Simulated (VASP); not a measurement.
# RbSrCO3F: molecular dynamics, part 2 of 4

What do the atoms of RbSrCO3F do when heated? The start is a cell from a database of measured crystal structures.

VASP 6.6.1; LDA; plane waves and PAW (Sr_sv, Rb_pv, F, O, C).

So far. Step 2 (Relax the host): The run ended after 9 ionic steps, 0.069 eV below its first step, once forces and stress met EDIFFG = -0.02. The relaxed cell has a = 5.198, c = 4.700 Å (conventional setting).

### 3. Relax the host again, on a new basis

The volume changed by more than 5 %, so the plane waves of the start no longer fit; a second relaxation removes that error.

The input, INCAR:

```
SYSTEM = RbSrCO3F
PREC = Accurate
ENCUT = 520
EDIFF = 1E-06
NELM = 120
ISMEAR = 0
SIGMA = 0.1
LREAL = .FALSE.
ALGO = Normal
GGA = CA
NBANDS = 30
LORBIT = 11
LWAVE = .FALSE.
LCHARG = .FALSE.
KPAR = 4
IBRION = 2
NSW = 30
ISIF = 3
EDIFFG = -0.02
POTIM = 0.4
```

The input, POSCAR:

```
RbSrCO3F
1.0
    5.1979230171      0.0000000000      0.0000000000
   -2.5989615085      4.5015333797      0.0000000000
    0.0000000000      0.0000000000      4.6995014286
Sr Rb F O C
1 1 1 3 1
Direct
    0.3333333333      0.6666666667      0.5000000000
    0.0000000000      0.0000000000      0.0000000000
    0.3333333333      0.6666666667      0.0000000000
    0.3802669208      0.1901334604      0.5000000000
    0.8098665396      0.1901334604      0.5000000000
    0.8098665396      0.6197330792      0.5000000000
    0.6666666667      0.3333333333      0.5000000000
```

The input, KPOINTS:

```
Automatic mesh
0
Gamma
4 4 4
0 0 0
```

The projector-augmented-wave data sets are Sr_sv, Rb_pv, F, O and C (LDA family, release 64).

Command:

```
mpirun -np 4 vasp_std
```

The log of the run:

```text
[... set-up lines as in an earlier step ...]
 entering main loop
       N       E                     dE             d eps       ncg     rms          rms(c)
DAV:   1     0.328650582644E+03    0.32865E+03   -0.23338E+04   720   0.144E+03
DAV:   2    -0.306198681862E+02   -0.35927E+03   -0.34756E+03   936   0.347E+02
DAV:   3    -0.541990207493E+02   -0.23579E+02   -0.23507E+02  1048   0.905E+01
DAV:   4    -0.547259038542E+02   -0.52688E+00   -0.52613E+00  1132   0.105E+01
DAV:   5    -0.547366347973E+02   -0.10731E-01   -0.10731E-01   970   0.109E+00    0.220E+01
DAV:   6    -0.500724592388E+02    0.46642E+01   -0.18226E+01   818   0.271E+01    0.183E+01
DAV:   7    -0.499237687044E+02    0.14869E+00   -0.16933E+00   922   0.695E+00    0.943E+00
DAV:   8    -0.497985583970E+02    0.12521E+00   -0.35801E-01   878   0.381E+00    0.148E+00
DAV:   9    -0.497836140662E+02    0.14944E-01   -0.80853E-02   928   0.157E+00    0.448E-01
DAV:  10    -0.497841872187E+02   -0.57315E-03   -0.96411E-03   906   0.536E-01    0.249E-01
DAV:  11    -0.497842952327E+02   -0.10801E-03   -0.74152E-04   888   0.164E-01    0.646E-02
DAV:  12    -0.497844302653E+02   -0.13503E-03   -0.38024E-04   894   0.119E-01    0.310E-02
DAV:  13    -0.497844434274E+02   -0.13162E-04   -0.68542E-05   968   0.448E-02    0.176E-02
DAV:  14    -0.497844452156E+02   -0.17881E-05   -0.47869E-06   852   0.132E-02    0.531E-03
DAV:  15    -0.497844457674E+02   -0.55182E-06   -0.84366E-07   634   0.548E-03
   1 F= -.49784446E+02 E0= -.49784446E+02  d E =-.497844E+02
 curvature:   0.00 expect dE= 0.000E+00 dE for cont linesearch  0.000E+00
 trial: gam= 0.00000 g(F)=  0.376E-04 g(S)=  0.712E-04 ort = 0.000E+00 (trialstep = 0.100E+01)
 search vector abs. value=  0.109E-03
 reached required accuracy - stopping structural energy minimisation
```

The job ended after 18 s (4 MPI ranks of AMD EPYC 7R43, shared host; peak memory 0.76 GiB; 69 s of CPU time).

From OUTCAR (step 3):

```text
  LATTYP: Found a hexagonal cell.
 ALAT       =     5.1979230171
 C/A-ratio  =     0.9041113947

The static configuration has the point symmetry D_3h.

 Found     12 irreducible k-points:

   ENCUT  =  520.0 eV  38.22 Ry    6.18 a.u.   9.66  9.66  8.74*2*pi/ulx,y,z

   NELECT =      46.0000    total number of electrons

 E-fermi :  -0.2964

 k-point     1 :       0.0000    0.0000    0.0000
  band No.  band energies     occupation
    ...
     19      -2.2877      2.00000
     20      -2.2877      2.00000
     21      -2.1187      2.00000
     22      -2.1187      2.00000
     23      -0.7910      2.00000
     24       3.2504      0.00000
     25       5.1303      0.00000
     26       5.7529      0.00000
     27       5.7529      0.00000
     28       7.3677      0.00000
    ...

 k-point     2 :       0.2500    0.0000    0.0000
  band No.  band energies     occupation
    ...
     19      -2.7052      2.00000
     20      -2.3197      2.00000
     21      -2.2288      2.00000
     22      -2.2123      2.00000
     23      -1.0964      2.00000
     24       3.9604      0.00000
     25       4.9776      0.00000
     26       5.9293      0.00000
     27       6.3210      0.00000
     28       6.6925      0.00000
    ...

  Total       -0.0721796     -0.0721796     -0.0498696     -0.0000000      0.0000000      0.0000000
  in kB       -1.0516784     -1.0516784     -0.7266146     -0.0000000      0.0000000      0.0000000
  external PRESSURE =      -0.9433238 kB  Pullay stress =       0.0000000 kB

  energy-cutoff  :      520.00
  volume of cell :      109.96
      direct lattice vectors                 reciprocal lattice vectors
     5.197923017  0.000000000  0.000000000     0.192384534  0.111073263  0.000000000
    -2.598961508  4.501533380  0.000000000     0.000000000  0.222146526  0.000000000
     0.000000000  0.000000000  4.699501429     0.000000000  0.000000000  0.212788530

 POSITION                                       TOTAL-FORCE (eV/Angst)
 -----------------------------------------------------------------------------------
     -0.00000      3.00102      2.34975         0.000000      0.000000     -0.000000
      0.00000      0.00000      0.00000         0.000000      0.000000     -0.000000
     -0.00000      3.00102      0.00000         0.000000      0.000000     -0.000000
      1.48245      0.85589      2.34975        -0.015616     -0.009016      0.000000
      3.71547      0.85589      2.34975         0.015616     -0.009016      0.000000
      2.59896      2.78975      2.34975         0.000000      0.018032     -0.000000
      2.59896      1.50051      2.34975         0.000000     -0.000000     -0.000000
 -----------------------------------------------------------------------------------
    total drift:                               -0.000003      0.000001     -0.000000

  FREE ENERGIE OF THE ION-ELECTRON SYSTEM (eV)
  ---------------------------------------------------
  free  energy   TOTEN  =       -49.7844457674 eV

  energy  without entropy=      -49.7844457674  energy(sigma->0) =      -49.78444577

 total charge
# of ion       s       p       d       tot
------------------------------------------
    1        2.006   5.808   0.232   8.046
    2        0.060   6.042   0.088   6.190
    3        1.725   4.345   0.000   6.070
    4        1.558   3.578   0.000   5.136
    5        1.558   3.578   0.000   5.136
    6        1.558   3.578   0.000   5.136
    7        0.851   1.729   0.000   2.581
--------------------------------------------------
tot          9.317  28.657   0.319  38.294

[... 5 parts as in an earlier step ...]

[... 6 further parts left out ...]
```

CONTCAR:

```
RbSrCO3F
   1.00000000000000
     5.1979230170999999    0.0000000000000000    0.0000000000000000
    -2.5989615085000000    4.5015333796999997    0.0000000000000000
     0.0000000000000000    0.0000000000000000    4.6995014285999996
  Sr              Rb              F               O               C
     1     1     1     3     1
Direct
     0.3333333332999970    0.6666666667000030    0.5000000000000000
     0.0000000000000000    0.0000000000000000    0.0000000000000000
     0.3333333332999970    0.6666666667000030    0.0000000000000000
     0.3802669207999969    0.1901334603999985    0.5000000000000000
     0.8098665396000015    0.1901334603999985    0.5000000000000000
     0.8098665396000015    0.6197330792000031    0.5000000000000000
     0.6666666667000030    0.3333333332999970    0.5000000000000000
```

Little changed from the start: no atom moved by 0.005 Å and no cell edge by 0.1 %.

This step gave:

- electronic cycles: 15
- free energy (TOTEN): -49.78 eV
- Fermi energy: -0.2964 eV
- gap on the k-mesh: 4.038 eV
- least direct gap on the k-mesh: 4.041 eV

The start already met the threshold, so nothing moved.

(Continued in part 3 of 4.)

[Lines on the potential files, build, host, timing and source positions are cut from VASP's logs without a mark.]

[Logs are printed without paths, hosts, clocks, repeated set-up lines and the standing remarks that a program may print on its own settings, such as how far it seeks lower states.]

[Hosts, paths, dates, database ids (printed as entryN), source tags and the programs' standing remarks are cut or masked in the printed files.]

[Runs that stopped without an error message from VASP are left out.]
